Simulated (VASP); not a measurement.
# Na2FeO2 (C2/m) in VASP: single point with PBEsol+U

Aim: the single point of Na2FeO2 with PBEsol+U.

Everything below comes from runs of VASP 6.6.1. Logs are shortened: lines on timing, memory, paths and dates and some standing lists are left out, and cuts for length are marked.

## Step 1: The cell of the first run

The typed cell holds 10 atoms: a = 5.638 Å, b = 5.638 Å, c = 9.133 Å, α = 113.83°, β = 113.83°, γ = 30.50°.

## Step 2: Single point, PBEsol+U, collinear spin, antiferromagnetic start

Input file INCAR:

```
  PREC = Accurate
  ENCUT = 520
  EDIFF = 1E-7
  ISMEAR = -1
  SIGMA = 0.05
  LREAL = F
  LASPH = T
  NELM = 150
  ALGO = Normal
  ISIF = 2
  LWAVE = F
  LCHARG = F
  ISPIN = 2
  MAGMOM = 0 0 0 0 3.72 -3.72 -0.11 0.11 0.11 -0.11
  LORBIT = 11
  LMAXMIX = 4
  LDAU = T
  LDAUTYPE = 2
  LDAUL = -1 2 -1
  LDAUU = 0 7.2 0
  LDAUJ = 0 0 0
  LDAUPRINT = 1
  GGA = PS
  NBANDS = 49
  KPAR = 4
```

Input file KPOINTS:

```
Automatic mesh
0
Gamma
  8 8 3
```

Input file POSCAR:

```
Na2FeO2
1.0
    5.4390818124     -1.4830633382      0.0000000000
    5.4390818124      1.4830633382      0.0000000000
   -3.8246093282      0.0000000000      8.2940664048
Na Fe O
4 2 4
Direct
    0.6856202600      0.6856202600      0.3429340300
    0.6856202600      0.6856202600      0.8429340300
    0.3143797400      0.3143797400      0.1570659700
    0.3143797400      0.3143797400      0.6570659700
    0.0000000000      0.0000000000      0.0000000000
    0.0000000000      0.0000000000      0.5000000000
    0.3647006000      0.3647006000      0.4322460350
    0.3647006000      0.3647006000      0.9322460350
    0.6352994000      0.6352994000      0.0677539650
    0.6352994000      0.6352994000      0.5677539650
```

Potentials or basis: VASP PAW PBE potentials, release 64 (Na_pv, Fe, O).

Started as:

```
$ cat potpaw_PBE.64/Na_pv/POTCAR potpaw_PBE.64/Fe/POTCAR potpaw_PBE.64/O/POTCAR > POTCAR
$ mpirun -np 4 vasp_std > vasp.out
```

OUTCAR:

```text
PREC = Accurate
   ENCUT = 520
   EDIFF = 1E-7
   ISMEAR = -1
   LREAL = F
   LASPH = T
   NELM = 150
   ISIF = 2
   ISPIN = 2
   LORBIT = 11
   GGA = PS

 ion  position               nearest neighbor table
   1  0.686  0.686  0.343-   7 2.31   7 2.31  10 2.34   9 2.34
   2  0.686  0.686  0.843-   8 2.31   8 2.31   9 2.34  10 2.34
   3  0.314  0.314  0.157-   9 2.31   9 2.31   8 2.34   7 2.34
   4  0.314  0.314  0.657-  10 2.31  10 2.31   7 2.34   8 2.34
   5  0.000  0.000  0.000-   9 2.00   9 2.00   8 2.00   8 2.00
   6  0.000  0.000  0.500-  10 2.00  10 2.00   7 2.00   7 2.00
   7  0.365  0.365  0.432-   6 2.00   6 2.00   1 2.31   1 2.31   4 2.34   3 2.34
   8  0.365  0.365  0.932-   5 2.00   5 2.00   2 2.31   2 2.31   3 2.34   4 2.34
   9  0.635  0.635  0.068-   5 2.00   5 2.00   3 2.31   3 2.31   2 2.34   1 2.34
  10  0.635  0.635  0.568-   6 2.00   6 2.00   4 2.31   4 2.31   1 2.34   2 2.34
[... 9 lines left out ...]
 A1 = (   5.4390818124,  -1.4830633382,   0.0000000000)
 A2 = (   5.4390818124,   1.4830633382,   0.0000000000)
 A3 = (  -3.8246093282,   0.0000000000,   8.2940664048)

Analysis of symmetry for initial positions (statically):
=====================================================================
 Subroutine PRICEL returns following result:

  LATTYP: Found a base centered monoclinic cell.
 ALAT       =    10.8781636248
 B/A-ratio  =     0.2726679593
 C/A-ratio  =     0.4198047614
 COS(beta)  =    -0.4187493416
[... 12 lines left out ...]
 Subroutine GETGRP returns: Found  4 space group operations
 (whereof  4 operations were pure point group operations)
 out of a pool of  4 trial point group operations.

The static configuration has the point symmetry C_2h.

Analysis of symmetry for dynamics (positions and initial velocities):
=====================================================================
 Subroutine PRICEL returns following result:

  LATTYP: Found a base centered monoclinic cell.
 ALAT       =    10.8781636248
 B/A-ratio  =     0.2726679593
 C/A-ratio  =     0.4198047614
 COS(beta)  =    -0.4187493416
[... 12 lines left out ...]
 Subroutine GETGRP returns: Found  4 space group operations
 (whereof  4 operations were pure point group operations)
 out of a pool of  4 trial point group operations.

The dynamic configuration has the point symmetry C_2h.

Analysis of structural, dynamic, and magnetic symmetry:
=====================================================================
 Subroutine PRICEL returns following result:

  LATTYP: Found a base centered monoclinic cell.
 ALAT       =    10.8781636248
 B/A-ratio  =     0.2726679593
 C/A-ratio  =     0.4198047614
 COS(beta)  =    -0.4187493416
[... 12 lines left out ...]
 Subroutine GETGRP returns: Found  4 space group operations
 (whereof  4 operations were pure point group operations)
 out of a pool of  4 trial point group operations.

The overall configuration has the point symmetry C_2h.

 Subroutine INISYM returns: Found  4 space group operations
 (whereof  4 operations are pure point group operations),
 and found     2 'primitive' translations

----------------------------------------------------------------------------------------

                                     Primitive cell

  volume of cell :      66.9041

  direct lattice vectors                    reciprocal lattice vectors
     5.439081812 -1.483063338  0.000000000     0.091927281 -0.337140018  0.042390055
     5.439081812  1.483063338  0.000000000     0.091927281  0.337140018  0.042390055
    -1.912304664  0.000000000  4.147033202     0.000000000  0.000000000  0.241136242

  length of vectors
     5.637649140  5.637649140  4.566704885     0.352009848  0.352009848  0.241136242

  position of ions in fractional coordinates (direct lattice)
     0.685620260  0.685620260  0.685868060
     0.314379740  0.314379740  0.314131940
     0.000000000  0.000000000  1.000000000
     0.364700600  0.364700600  0.864492070
     0.635299400  0.635299400  0.135507930

  ion indices of the primitive-cell ions
   primitive index   ion index
                 1           1
                 2           3
                 3           6
                 4           7
                 5          10

[... 135 lines left out ...]
 occupancies and eigenvectors

  o =  0.0295  v =  0.0000  0.0000  0.0000  0.0000  0.0000  0.0000 -0.0000 -0.6608 -0.6470  0.3804      0.0000  0.0000  0.0000  0.0000  0.0000  0.0000  0.0000  0.0000  0.0000  0.0000
  o =  0.0320  v =  0.0000  0.0000  0.0000  0.0000  0.0000 -0.4198  0.9076 -0.0000 -0.0000  0.0000      0.0000  0.0000  0.0000  0.0000  0.0000  0.0000  0.0000  0.0000  0.0000  0.0000
  o =  0.0416  v =  0.0000  0.0000  0.0000  0.0000  0.0000 -0.0000  0.0000  0.1172  0.4117  0.9038      0.0000  0.0000  0.0000  0.0000  0.0000  0.0000  0.0000  0.0000  0.0000  0.0000
  o =  0.2025  v =  0.0000  0.0000  0.0000  0.0000  0.0000 -0.9076 -0.4198  0.0000 -0.0000  0.0000      0.0000  0.0000  0.0000  0.0000  0.0000  0.0000  0.0000  0.0000  0.0000  0.0000
  o =  0.8544  v =  0.0000  0.0000  0.0000  0.0000  0.0000 -0.0000 -0.0000 -0.7413  0.6418 -0.1962      0.0000  0.0000  0.0000  0.0000  0.0000  0.0000  0.0000  0.0000  0.0000  0.0000
  o =  0.9406  v =  0.0000 -0.0000 -0.7429  0.6353 -0.2109  0.0000  0.0000  0.0000  0.0000  0.0000      0.0000  0.0000  0.0000  0.0000  0.0000  0.0000  0.0000  0.0000  0.0000  0.0000
  o =  0.9823  v =  0.0000 -0.0000  0.6608  0.6458 -0.3825  0.0000  0.0000  0.0000  0.0000  0.0000      0.0000  0.0000  0.0000  0.0000  0.0000  0.0000  0.0000  0.0000  0.0000  0.0000
  o =  0.9854  v = -0.4206  0.9072 -0.0000  0.0000 -0.0000  0.0000  0.0000  0.0000  0.0000  0.0000      0.0000  0.0000  0.0000  0.0000  0.0000  0.0000  0.0000  0.0000  0.0000  0.0000
  o =  0.9942  v =  0.0000 -0.0000  0.1068  0.4235  0.8996  0.0000  0.0000  0.0000  0.0000  0.0000      0.0000  0.0000  0.0000  0.0000  0.0000  0.0000  0.0000  0.0000  0.0000  0.0000
  o =  1.1166  v = -0.9072 -0.4206  0.0000 -0.0000  0.0000  0.0000  0.0000  0.0000  0.0000  0.0000      0.0000  0.0000  0.0000  0.0000  0.0000  0.0000  0.0000  0.0000  0.0000  0.0000

atom =   6  type =  2  l = 2

 onsite density matrix

spin component  1

  0.1725  0.0650 -0.0000 -0.0000  0.0000
  0.0650  0.0621 -0.0000 -0.0000 -0.0000
 -0.0000 -0.0000  0.4830 -0.3919  0.1213
 -0.0000 -0.0000 -0.3919  0.3714 -0.0994
  0.0000 -0.0000  0.1213 -0.0994  0.0712

spin component  2

  1.0934  0.0500  0.0000  0.0000 -0.0000
  0.0500  1.0086  0.0000  0.0000  0.0000
  0.0000  0.0000  0.9594  0.0202 -0.0054
  0.0000  0.0000  0.0202  0.9676  0.0101
 -0.0000  0.0000 -0.0054  0.0101  0.9901

 occupancies and eigenvectors

  o =  0.0295  v =  0.0000  0.0000  0.6608  0.6470 -0.3804  0.0000  0.0000  0.0000  0.0000  0.0000      0.0000  0.0000  0.0000  0.0000  0.0000  0.0000  0.0000  0.0000  0.0000  0.0000
  o =  0.0320  v = -0.4198  0.9076 -0.0000 -0.0000  0.0000  0.0000  0.0000  0.0000  0.0000  0.0000      0.0000  0.0000  0.0000  0.0000  0.0000  0.0000  0.0000  0.0000  0.0000  0.0000
  o =  0.0416  v =  0.0000  0.0000 -0.1172 -0.4117 -0.9038  0.0000  0.0000  0.0000  0.0000  0.0000      0.0000  0.0000  0.0000  0.0000  0.0000  0.0000  0.0000  0.0000  0.0000  0.0000
  o =  0.2025  v = -0.9076 -0.4198  0.0000  0.0000 -0.0000  0.0000  0.0000  0.0000  0.0000  0.0000      0.0000  0.0000  0.0000  0.0000  0.0000  0.0000  0.0000  0.0000  0.0000  0.0000
  o =  0.8544  v =  0.0000  0.0000 -0.7413  0.6418 -0.1962  0.0000  0.0000  0.0000  0.0000  0.0000      0.0000  0.0000  0.0000  0.0000  0.0000  0.0000  0.0000  0.0000  0.0000  0.0000
  o =  0.9406  v =  0.0000  0.0000  0.0000  0.0000  0.0000  0.0000 -0.0000 -0.7429  0.6353 -0.2109      0.0000  0.0000  0.0000  0.0000  0.0000  0.0000  0.0000  0.0000  0.0000  0.0000
  o =  0.9823  v =  0.0000  0.0000  0.0000  0.0000  0.0000  0.0000  0.0000 -0.6608 -0.6458  0.3825      0.0000  0.0000  0.0000  0.0000  0.0000  0.0000  0.0000  0.0000  0.0000  0.0000
  o =  0.9854  v =  0.0000  0.0000  0.0000  0.0000  0.0000 -0.4206  0.9072  0.0000  0.0000 -0.0000      0.0000  0.0000  0.0000  0.0000  0.0000  0.0000  0.0000  0.0000  0.0000  0.0000
  o =  0.9942  v =  0.0000  0.0000  0.0000  0.0000  0.0000  0.0000  0.0000 -0.1068 -0.4235 -0.8996      0.0000  0.0000  0.0000  0.0000  0.0000  0.0000  0.0000  0.0000  0.0000  0.0000
  o =  1.1166  v =  0.0000  0.0000  0.0000  0.0000  0.0000 -0.9072 -0.4206 -0.0000 -0.0000  0.0000      0.0000  0.0000  0.0000  0.0000  0.0000  0.0000  0.0000  0.0000  0.0000  0.0000

 number of electron      67.9999983 magnetization      -0.0000000

 Free energy of the ion-electron system (eV)
  ---------------------------------------------------
  ext. energy  EPLUGINS =         0.00000000
  ---------------------------------------------------
  free energy    TOTEN  =       -51.61225137 eV

  energy without entropy =      -51.61224823  energy(sigma->0) =      -51.61224980

 E-fermi :   2.7718     XC(G=0):  -9.7493

 val. band max:        2.2242045248   @ k =   0.5000   0.5000   0.3333
 cond. band min:       3.1842431782   @ k =   0.0000   0.0000   0.0000
 fundamental gap:      0.9600386534
 Fermi energy:         2.7718415278

 spin component 1

 k-point     1 :       0.0000    0.0000    0.0000
  band No.  band energies     occupation
      1     -20.5583      1.00000
      2     -20.5560      1.00000
      3     -20.4994      1.00000
      4     -20.4989      1.00000
      5     -20.4832      1.00000
      6     -20.4508      1.00000
[... 2345 lines left out ...]
     45      10.7504      0.00000
     46      11.0794      0.00000

 [... further k-points ...]

 [bands above 46 left out]

------------------------ aborting loop because EDIFF is reached ----------------------------------------

  FORCE on cell =-STRESS in cart. coord.  units (eV):
  Direction    XX          YY          ZZ          XY          YZ          ZX
  --------------------------------------------------------------------------------------
  -------------------------------------------------------------------------------------
  Total        0.9996979      0.8842741     -0.0123564      0.0000000      0.0000000      0.5684492
  in kB       11.9700667     10.5880191     -0.1479513      0.0000000      0.0000000      6.8064308
  external PRESSURE =       7.4700448 kB  Pullay stress =       0.0000000 kB

 VOLUME and BASIS-vectors are now :
 -----------------------------------------------------------------------------
  energy-cutoff  :      520.00
  volume of cell :      133.81
      direct lattice vectors                 reciprocal lattice vectors
     5.439081812 -1.483063338  0.000000000     0.091927281 -0.337140018  0.042390055
     5.439081812  1.483063338  0.000000000     0.091927281  0.337140018  0.042390055
    -3.824609328  0.000000000  8.294066405     0.000000000  0.000000000  0.120568121

 POSITION                                       TOTAL-FORCE (eV/Angst)
 -----------------------------------------------------------------------------------
      6.14670      0.00000      2.84432         0.101600      0.000000      0.040587
      4.23440      0.00000      6.99135         0.101600      0.000000      0.040587
      2.81916      0.00000      1.30272        -0.101600      0.000000     -0.040587
      0.90685      0.00000      5.44975        -0.101600      0.000000     -0.040587
      0.00000      0.00000      0.00000         0.000000      0.000000     -0.000000
     -1.91230      0.00000      4.14703         0.000000      0.000000     -0.000000
      2.31410      0.00000      3.58508         0.052724      0.000000      0.021687
      0.40180      0.00000      7.73211         0.052724      0.000000      0.021687
      6.65176      0.00000      0.56196        -0.052724      0.000000     -0.021687
      4.73945      0.00000      4.70899        -0.052724      0.000000     -0.021687
 -----------------------------------------------------------------------------------
    total drift:                                0.000000      0.000000     -0.000000

  FREE ENERGIE OF THE ION-ELECTRON SYSTEM (eV)
  ---------------------------------------------------
  free  energy   TOTEN  =       -51.6122513662 eV

  energy  without entropy=      -51.6122482350  energy(sigma->0) =      -51.61224980

 total charge

# of ion       s       p       d       tot
------------------------------------------
    1        0.075   6.007   0.000   6.082
    2        0.075   6.007   0.000   6.082
    3        0.075   6.007   0.000   6.082
    4        0.075   6.007   0.000   6.082
    5        0.403   0.457   6.148   7.008
    6        0.403   0.457   6.148   7.008
    7        1.548   3.441   0.000   4.989
    8        1.548   3.441   0.000   4.989
    9        1.548   3.441   0.000   4.989
   10        1.548   3.441   0.000   4.989
--------------------------------------------------
tot          7.295  38.706  12.296  58.298

 magnetization (x)

# of ion       s       p       d       tot
------------------------------------------
    1       -0.001  -0.001   0.000  -0.002
    2        0.001   0.001   0.000   0.002
    3        0.001   0.001   0.000   0.002
    4       -0.001  -0.001   0.000  -0.002
    5        0.019   0.023   3.848   3.890
    6       -0.019  -0.023  -3.848  -3.890
    7       -0.005  -0.077   0.000  -0.082
    8        0.005   0.077   0.000   0.082
    9        0.005   0.077   0.000   0.082
   10       -0.005  -0.077   0.000  -0.082
--------------------------------------------------
tot          0.000   0.000   0.000   0.000
```

Wall time 9.9 min (4 MPI ranks of Intel Xeon Platinum 8259CL at 2.50GHz (Skylake/Cascade Lake), shared host); peak memory 0.79 GiB.

Results:

```
Free energy                                           : -51.6123 eV
Pressure                                              : 0.7 GPa
Largest force                                         : 0.109 eV/Å
Band gap on the k mesh                                : 0.96 eV
Net moment                                            : 0.00 μB per cell
Site moments                                          : Na -0.00, +0.00 (each value once); Fe +3.89, -3.89; O -0.08, +0.08 (each value once) μB
Valence electrons inside the program's atomic spheres : Na 6.08; Fe 7.01; O 4.99
```

Forces on the atoms (eV/Å):
```
Na   0.102  0.000  0.041
Na   0.102  0.000  0.041
Na  -0.102  0.000 -0.041
Na  -0.102  0.000 -0.041
Fe   0.000  0.000  0.000
Fe   0.000  0.000  0.000
O    0.053  0.000  0.022
O    0.053  0.000  0.022
O   -0.053  0.000 -0.022
O   -0.053  0.000 -0.022
```

Eigenvalues of the final occupation matrices:
```tsv
site	spin	trace	eigenvalues
site 5 d	1	5.02	0.94 0.98 0.99 0.99 1.12
site 5 d	2	1.16	0.03 0.03 0.04 0.20 0.85
site 6 d	1	1.16	0.03 0.03 0.04 0.20 0.85
site 6 d	2	5.02	0.94 0.98 0.99 0.99 1.12
```

Caveat: the PAW data sets were made with another functional, which shifts forces and pressure a little.
